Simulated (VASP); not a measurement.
# CoO: magnetic orders

Wanted: the lowest of several collinear orders of CoO. The start is a cell from a database of measured crystal structures.

Main program and level: VASP 6.6.1; PBE, DFT+U (Co d 3.5 eV), spin-polarised, from parallel moments; plane waves and PAW (Co, O), in the first sound run; inputs show where later runs differ.

### 1. Set-up

The structure is cubic, space group Fm-3m (No. 225). Conventional cell: a = 4.263 Å, b = 4.263 Å, c = 4.263 Å, α = 90.00°, β = 90.00°, γ = 90.00°. Nearest to Co lie 6 O at 2.13 Å. O has 6 Co at 2.13 Å nearest. Farther neighbours and most contacts between anions are not listed.

As a file:

```xyz
2
Lattice="0.0000 2.1315 2.1315 2.1315 0.0000 2.1315 2.1315 2.1315 0.0000" Properties=species:S:1:pos:R:3 pbc="T T T"
Co    0.0000    0.0000    0.0000
O     2.1315    2.1315    2.1315
```

### 2. Magnetic order, 2 atoms, start order ferro

Each run starts from other signs of the moments at the same geometry and cutoff; gentle mixing helps it keep them. Any wave vector in a name is a fraction of the reciprocal vectors of the first cell as typed.

File INCAR:

```
SYSTEM = CoO
PREC = Accurate
ENCUT = 480
EDIFF = 1E-06
NELM = 150
ISMEAR = -1
SIGMA = 0.05
LREAL = .FALSE.
ALGO = Normal
GGA = PE
NBANDS = 14
ISPIN = 2
MAGMOM = 3 0
LDAU = .TRUE.
LDAUTYPE = 2
LDAUL = 2 -1
LDAUU = 3.5 0
LDAUJ = 0 0
LDAUPRINT = 1
LASPH = .TRUE.
LMAXMIX = 4
LORBIT = 11
LWAVE = .FALSE.
LCHARG = .TRUE.
KPAR = 4
AMIX = 0.2
BMIX = 1E-04
AMIX_MAG = 0.8
BMIX_MAG = 1E-04
```

File POSCAR:

```
CoO
1.0
    0.0000000000      2.1315000000      2.1315000000
    2.1315000000      0.0000000000      2.1315000000
    2.1315000000      2.1315000000      0.0000000000
Co O
1 1
Direct
    0.0000000000      0.0000000000      0.0000000000
    0.5000000000      0.5000000000      0.5000000000
```

File KPOINTS:

```
Automatic mesh
0
Gamma
10 10 10
0 0 0
```

Potentials, in the order of the species: Co and O (PBE family, release 64).

Command:

```bash
mpirun -np 4 vasp_std
```

The program printed:

```text
[banner, memory and clock lines left out]
running    4 mpi-ranks, on    1 nodes
 distrk:  each k-point on    1 cores,    4 groups
 distr:  one band on    1 cores,    1 groups

 POSCAR found type information on POSCAR CoO
 POSCAR found :  2 types and       2 ions
 LDA part: xc-table for (Slater+PW92), standard interpolation
 POSCAR, INCAR and KPOINTS ok, starting setup
 FFT: planning ... GRIDC
 FFT: planning ... GRID_SOFT
 FFT: planning ... GRID
 WAVECAR not read
 entering main loop
       N       E                     dE             d eps       ncg     rms          rms(c)
DAV:   1     0.781293014379E+02    0.78129E+02   -0.70740E+03  2696   0.121E+03
DAV:   2    -0.860082845159E+01   -0.86730E+02   -0.74974E+02  2908   0.246E+02
DAV:   3    -0.132370916710E+02   -0.46363E+01   -0.45782E+01  2950   0.666E+01
DAV:   4    -0.132895451604E+02   -0.52453E-01   -0.52431E-01  3062   0.679E+00
DAV:   5    -0.132909951782E+02   -0.14500E-02   -0.14500E-02  3048   0.110E+00    0.154E+01
DAV:   6    -0.110583174475E+02    0.22327E+01   -0.52286E+00  3262   0.454E+01    0.134E+01
DAV:   7    -0.111562444736E+02   -0.97927E-01   -0.10910E+00  3508   0.158E+01    0.107E+01
DAV:   8    -0.111900716127E+02   -0.33827E-01   -0.11222E-01  3320   0.757E+00    0.585E+00
DAV:   9    -0.112159239301E+02   -0.25852E-01   -0.52069E-02  3524   0.423E+00    0.143E+00
DAV:  10    -0.112189363012E+02   -0.30124E-02   -0.89740E-03  3416   0.219E+00    0.200E-01
DAV:  11    -0.112198796098E+02   -0.94331E-03   -0.13347E-03  2960   0.647E-01    0.736E-02
DAV:  12    -0.112200159009E+02   -0.13629E-03   -0.11112E-04  3032   0.155E-01    0.543E-02
DAV:  13    -0.112201869205E+02   -0.17102E-03   -0.80057E-05  3114   0.130E-01    0.288E-02
DAV:  14    -0.112201995823E+02   -0.12662E-04   -0.16134E-05  3266   0.578E-02    0.981E-03
DAV:  15    -0.112202004890E+02   -0.90669E-06   -0.16530E-06  2000   0.138E-02
   1 F= -.11220200E+02 E0= -.11201700E+02  d E =-.370015E-01  mag=     2.9981
```

Wall time 6 s (4 MPI ranks of AMD EPYC 9R45, shared host); peak memory 0.51 GiB; 22 s of CPU time.

The logs omit lines about the potential files and the build; timing stands in the text.

Parts of OUTCAR (step 2):

```text
ion  position               nearest neighbor table
   1  0.000  0.000  0.000-   2 2.13   2 2.13   2 2.13   2 2.13   2 2.13   2 2.13
   2  0.500  0.500  0.500-   1 2.13   1 2.13   1 2.13   1 2.13   1 2.13   1 2.13

  LATTYP: Found a face centered cubic cell.
 ALAT       =     4.2630000000

 Subroutine GETGRP returns: Found 48 space group operations
 (whereof 48 operations were pure point group operations)

The static configuration has the point symmetry O_h .

 Found     47 irreducible k-points:

   k-points           NKPTS =     47   k-points in BZ     NKDIM =     47   number of bands    NBANDS=     14

   dimension x,y,z NGX =    24 NGY =   24 NGZ =   24
   dimension x,y,z NGXF=    48 NGYF=   48 NGZF=   48

   ENCUT  =  480.0 eV  35.28 Ry    5.94 a.u.   5.38  5.38  5.38*2*pi/ulx,y,z

   NELECT =      15.0000    total number of electrons

 k-points in reciprocal lattice and weights: Automatic mesh
   0.00000000  0.00000000  0.00000000       0.001
   0.10000000  0.00000000  0.00000000       0.008
   0.20000000  0.00000000  0.00000000       0.008
   0.30000000  0.00000000  0.00000000       0.008
   0.40000000  0.00000000  0.00000000       0.008
   0.50000000  0.00000000  0.00000000       0.004
   0.10000000  0.10000000  0.00000000       0.006
   0.20000000  0.10000000  0.00000000       0.024
   0.30000000  0.10000000  0.00000000       0.024
[...]
-0.30000000  0.40000000  0.20000000       0.024
  -0.30000000  0.50000000  0.20000000       0.012

atom =   1  type =  1  l = 2

 onsite density matrix

spin component  1

  0.9686 -0.0000  0.0000  0.0000  0.0000
 -0.0000  0.9686  0.0000  0.0000  0.0000
  0.0000  0.0000  1.0123  0.0000 -0.0000
  0.0000  0.0000  0.0000  0.9686  0.0000
  0.0000  0.0000 -0.0000  0.0000  1.0123

spin component  2

  0.6556  0.0000 -0.0000  0.0000  0.0000
  0.0000  0.6556  0.0000  0.0000 -0.0000
 -0.0000  0.0000  0.1333 -0.0000  0.0000
  0.0000  0.0000 -0.0000  0.6556 -0.0000
  0.0000 -0.0000  0.0000 -0.0000  0.1333

 occupancies and eigenvectors

  o =  0.1333  v =  0.0000  0.0000  0.0000  0.0000  0.0000  0.0000 -0.0000 -1.0000 -0.0000  0.0066      0.0000  0.0000  0.0000  0.0000  0.0000  0.0000  0.0000  0.0000  0.0000  0.0000
  o =  0.1333  v =  0.0000  0.0000  0.0000  0.0000  0.0000  0.0000  0.0000 -0.0066 -0.0000 -1.0000      0.0000  0.0000  0.0000  0.0000  0.0000  0.0000  0.0000  0.0000  0.0000  0.0000
  o =  0.6556  v =  0.0000  0.0000  0.0000  0.0000  0.0000  1.0000  0.0000  0.0000  0.0000  0.0000      0.0000  0.0000  0.0000  0.0000  0.0000  0.0000  0.0000  0.0000  0.0000  0.0000
  o =  0.6556  v =  0.0000  0.0000  0.0000  0.0000  0.0000  0.0000 -0.6796 -0.0000 -0.7336 -0.0000      0.0000  0.0000  0.0000  0.0000  0.0000  0.0000  0.0000  0.0000  0.0000  0.0000
  o =  0.6556  v =  0.0000  0.0000  0.0000  0.0000  0.0000  0.0000 -0.7336 -0.0000  0.6796 -0.0000      0.0000  0.0000  0.0000  0.0000  0.0000  0.0000  0.0000  0.0000  0.0000  0.0000
  o =  0.9686  v =  1.0000  0.0000  0.0000  0.0000  0.0000  0.0000  0.0000  0.0000  0.0000  0.0000      0.0000  0.0000  0.0000  0.0000  0.0000  0.0000  0.0000  0.0000  0.0000  0.0000
  o =  0.9686  v =  0.0000  0.0912 -0.0000  0.9958  0.0000  0.0000  0.0000  0.0000  0.0000  0.0000      0.0000  0.0000  0.0000  0.0000  0.0000  0.0000  0.0000  0.0000  0.0000  0.0000
  o =  0.9686  v =  0.0000 -0.9958  0.0000  0.0912 -0.0000  0.0000  0.0000  0.0000  0.0000  0.0000      0.0000  0.0000  0.0000  0.0000  0.0000  0.0000  0.0000  0.0000  0.0000  0.0000
  o =  1.0123  v =  0.0000 -0.0000  0.0382 -0.0000  0.9993  0.0000  0.0000  0.0000  0.0000  0.0000      0.0000  0.0000  0.0000  0.0000  0.0000  0.0000  0.0000  0.0000  0.0000  0.0000
  o =  1.0123  v =  0.0000 -0.0000 -0.9993 -0.0000  0.0382  0.0000  0.0000  0.0000  0.0000  0.0000      0.0000  0.0000  0.0000  0.0000  0.0000  0.0000  0.0000  0.0000  0.0000  0.0000

 average (electrostatic) potential at core
       1 -81.3073       2 -67.8349

 E-fermi :   7.3101

 spin component 1
 k-point     1 :       0.0000    0.0000    0.0000
  band No.  band energies     occupation
    ...
      5       3.1071      1.00000
      6       3.1071      1.00000
      7       4.9647      1.00000
      8       4.9647      1.00000
      9       4.9647      1.00000
     10       8.9273      0.00000
     11      24.7834      0.00000
     12      25.0204      0.00000
     13      25.0204      0.00000
     14      25.0204      0.00000

 k-point     2 :       0.1000    0.0000    0.0000
  band No.  band energies     occupation
    ...
      5       3.1381      1.00000
      6       3.1381      1.00000
      7       4.5670      1.00000
      8       5.2952      1.00000
      9       5.2952      1.00000
     10       9.6294      0.00000
     11      22.4243      0.00000
     12      24.8433      0.00000
     13      24.8433      0.00000
     14      26.7111      0.00000

 k-point     3 :       0.2000    0.0000    0.0000
  band No.  band energies     occupation
    ...
      5       3.2853      1.00000
      6       3.2853      1.00000
      7       4.2836      1.00000
      8       5.9443      1.00000
      9       5.9444      1.00000
     10      10.9797      0.00000
     11      20.1389      0.00000
     12      23.9057      0.00000
     13      23.9057      0.00000
     14      27.1458      0.00000

 k-point     4 :       0.3000    0.0000    0.0000
  band No.  band energies     occupation
    ...
      5       3.4887      1.00000
      6       3.4887      1.00000
      7       4.3779      1.00000
      8       6.5663      1.00000
      9       6.5663      1.00000
     10      12.1981      0.00000
     11      18.3893      0.00000
     12      22.6008      0.00000
     13      22.6008      0.00000
     14      27.2661      0.00000

 k-point     5 :       0.4000    0.0000    0.0000
  band No.  band energies     occupation
    ...
      5       3.6606      1.00000
      6       3.6606      1.00000
      7       4.5660      1.00000
      8       7.0011      0.99794
      9       7.0011      0.99794
     10      12.8555      0.00000
     11      17.4579      0.00000
     12      21.6360      0.00000
     13      21.6360      0.00000
     14      27.4937      0.00000

 k-point     6 :       0.5000    0.0000    0.0000
  band No.  band energies     occupation
    ...
      5       3.7277      1.00000
      6       3.7277      1.00000
      7       4.6569      1.00000
      8       7.1575      0.95494
      9       7.1575      0.95492
     10      12.9909      0.00000
     11      17.2381      0.00000
     12      21.2880      0.00000
     13      21.2880      0.00000
     14      27.6559      0.00000

  Total       -0.2690382     -0.2690382     -0.2690382     -0.0000000      0.0000000     -0.0000000
  in kB      -22.2555607    -22.2555607    -22.2555607     -0.0000000      0.0000000     -0.0000000
  external PRESSURE =     -22.2555607 kB  Pullay stress =       0.0000000 kB

  energy-cutoff  :      480.00
  volume of cell :       19.37
      direct lattice vectors                 reciprocal lattice vectors
     0.000000000  2.131500000  2.131500000    -0.234576589  0.234576589  0.234576589
     2.131500000  0.000000000  2.131500000     0.234576589 -0.234576589  0.234576589
     2.131500000  2.131500000  0.000000000     0.234576589  0.234576589 -0.234576589

 POSITION                                       TOTAL-FORCE (eV/Angst)
 -----------------------------------------------------------------------------------
      0.00000      0.00000      0.00000         0.000000      0.000000     -0.000000
      2.13150      2.13150      2.13150         0.000000      0.000000      0.000000
 -----------------------------------------------------------------------------------
    total drift:                                0.000000     -0.000000     -0.000000

  FREE ENERGIE OF THE ION-ELECTRON SYSTEM (eV)
  ---------------------------------------------------
  free  energy   TOTEN  =       -11.2202004890 eV

  energy  without entropy=      -11.1831989764  energy(sigma->0) =      -11.20169973

 total charge
# of ion       s       p       d       tot
------------------------------------------
    1        0.297   0.361   7.139   7.797
    2        1.557   3.447   0.000   5.004
--------------------------------------------------
tot          1.853   3.808   7.139  12.801

 magnetization (x)
# of ion       s       p       d       tot
------------------------------------------
    1        0.021   0.018   2.696   2.734
    2        0.023   0.230   0.000   0.253
--------------------------------------------------
tot          0.044   0.247   2.696   2.987

[... 6 further parts left out ...]
```

The cell holds one magnetic atom, so no antiferromagnetic order fits into it.

This step gave:

```
electronic cycles                                 : 15
electrons                                         : 15
free energy (TOTEN)                               : -11.22 eV
energy at zero smearing                           : -11.20 eV
Fermi energy                                      : 7.310 eV
moment of the cell, from the last line of the log : 2.998 μB
metallic                                          : yes
```

Spin moment in the PAW sphere by atom:

| atom | spin moment in the PAW sphere (μB) |
| --- | --- |
| Co1 | 2.73 |
| O2 | 0.25 |

Spin density in the ac plane of the conventional cell at fractional y = 0.000, with atoms of Co and O within 0.2 Å of it.

Values in e/Å³, 14 rows by 14 columns, each cell a mean:
```
3.1 1.9 0.7 0.1 0.0 0.1 0.3 0.4 0.2 0.0 0.0 0.3 1.1 2.5
1.5 0.7 0.2 0.0 0.0 0.0 0.1 0.1 0.1 0.0 0.0 0.1 0.4 1.1
0.4 0.2 0.0 0.0 0.0 0.0 0.0 0.0 0.0 0.0 0.0 0.0 0.1 0.3
0.0 0.0 0.0 0.0 0.0 0.0 0.1 0.1 0.1 0.0 0.0 0.0 0.0 0.0
0.1 0.0 0.0 0.0 0.0 0.2 0.7 0.9 0.4 0.1 0.0 0.0 0.0 0.0
0.3 0.1 0.0 0.0 0.2 0.7 1.9 2.4 1.3 0.4 0.1 0.0 0.1 0.2
0.5 0.3 0.1 0.0 0.4 1.5 3.1 3.7 2.4 0.9 0.1 0.0 0.1 0.4
0.4 0.2 0.0 0.0 0.3 1.1 2.5 3.1 1.9 0.7 0.1 0.0 0.1 0.3
0.1 0.1 0.0 0.0 0.1 0.4 1.1 1.5 0.7 0.2 0.0 0.0 0.0 0.1
0.0 0.0 0.0 0.0 0.0 0.1 0.3 0.4 0.2 0.0 0.0 0.0 0.0 0.0
0.1 0.1 0.0 0.0 0.0 0.0 0.0 0.0 0.0 0.0 0.0 0.0 0.0 0.1
0.9 0.4 0.1 0.0 0.0 0.0 0.0 0.1 0.0 0.0 0.0 0.0 0.2 0.7
2.4 1.3 0.4 0.1 0.0 0.1 0.2 0.3 0.1 0.0 0.0 0.2 0.7 1.9
3.7 2.4 0.9 0.1 0.0 0.1 0.4 0.5 0.3 0.1 0.0 0.4 1.5 3.1
```
Columns run along a (4.3 Å), rows up along c (4.3 Å), edges of the conventional cell, whose origin can differ from the input's. Atoms in or near the plane, at fractional coordinates: Co at (0.00, 0.00), Co at (0.50, 0.50), O at (0.50, 0.00), O at (0.00, 0.50).

Valence density in the ac plane of the conventional cell at fractional y = 0.000, with atoms of Co and O within 0.2 Å of it. It is the smooth field of the valence electrons, not physical close to the nuclei.

Ten even steps from '0' (0.2 e/Å³) to '9' (8.8 e/Å³), each cell a mean:
```
84100257410026
32000022100012
00000000000000
00000000000000
10000011000001
52000245300014
85100389510027
74100268410025
21000123200002
00000000000000
00000000000000
10000011000001
53000145200024
95100278510038
```
Columns run along a (4.3 Å), rows up along c (4.3 Å), edges of the conventional cell, whose origin can differ from the input's. Atoms in or near the plane, at fractional coordinates: Co at (0.00, 0.00), Co at (0.50, 0.50), O at (0.50, 0.00), O at (0.00, 0.50).

The largest moment at the end is 2.73 μB, and the moments of the cell sum to 3.00 μB.

[end of part 1 of 2]

[Lines on the potential files, build, host, timing and source positions are cut from VASP's logs without a mark.]

[Logs are printed without paths, hosts, clocks, repeated set-up lines and the standing remarks that a program may print on its own settings, such as how far it seeks lower states.]

[Hosts, paths, dates, database ids (printed as entryN), source tags and the programs' standing remarks are cut or masked in the printed files.]

[Runs that stopped without an error message from VASP are left out.]

[In band tables of VASP the shares of atoms and orbitals are scaled to a sum of 1 inside the atoms' spheres.]
